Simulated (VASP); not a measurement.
Crystal: PmHf.

```
CELL_PARAMETERS angstrom
3.37466 0.00000 0.00000
-1.68733 2.92254 0.00000
0.00000 0.00000 5.55276
ATOMIC_POSITIONS crystal
Hf 0.33333 0.66667 0.50000
Pm 0.00000 0.00000 0.00000
```

The cell comes from a database or a generator and needn't be the stable form of this composition.

| Property | Result |
| --- | --- |
| Program | VASP 6.6.1 |
| Task | single point |
| Functional | PBE |
| Potentials or basis | VASP PAW PBE potentials, release 64 (Hf_pv, Pm) |
| Cutoff | 520 eV |
| k mesh | 9 × 9 × 5 |
| Occupations | fermi-dirac, width 0.05 eV |
| Spin | collinear spin, ferromagnetic start |
| Starting moments | [0.0, 4.0] μB |

On this cell: pressure -2.3 GPa; largest force under 0.003 eV/Å; net moment 5.12 μB per cell; site moments Hf +0.05; Pm +4.50 μB; band gap on the k mesh none (metal or under the smearing width).

The same run follows on a disturbed copy (atoms moved at random, drawn with an rms of 0.05 Å):

```xyz
2
Lattice="3.3747 0.0000 0.0000 -1.6873 2.9225 0.0000 0.0000 0.0000 5.5528" Properties=species:S:1:pos:R:3 pbc="T T T"
Hf    0.0069    1.8824    2.7708
Pm   -0.0766   -0.0494   -0.0104
```

Q: What does the disturbed cell give?

A: The energy (extrapolated to zero smearing) moves by +2.1 meV/atom; pressure -2.4 GPa; largest force 0.099 eV/Å; net moment 5.13 μB per cell; site moments Hf +0.06; Pm +4.50 μB; band gap on the k mesh none (metal or under the smearing width).

Forces in eV/Å, atoms in the order of the input:
```
Hf  -0.096  0.016 -0.016
Pm   0.096 -0.016  0.016
```

Stress tensor (GPa, compression positive):
```
-3.12  0.38  0.01
 0.38 -2.97  0.00
 0.01  0.00 -1.04
```

Caveats: the magnetic or orbital state may not be the lowest; without U or exact exchange the f levels are misplaced, which can close gaps and shift moments and volumes.

Time and hardware: of two timed runs behind this (PBE single point; inputs of 2 atoms), the shorter took 92 s of wall time and the longer 9.6 min, on one MPI rank of Intel Xeon 6975P-C (Granite Rapids). Launch command: `mpirun -np 1 vasp_std > vasp.out`. The hosts were shared with other jobs.
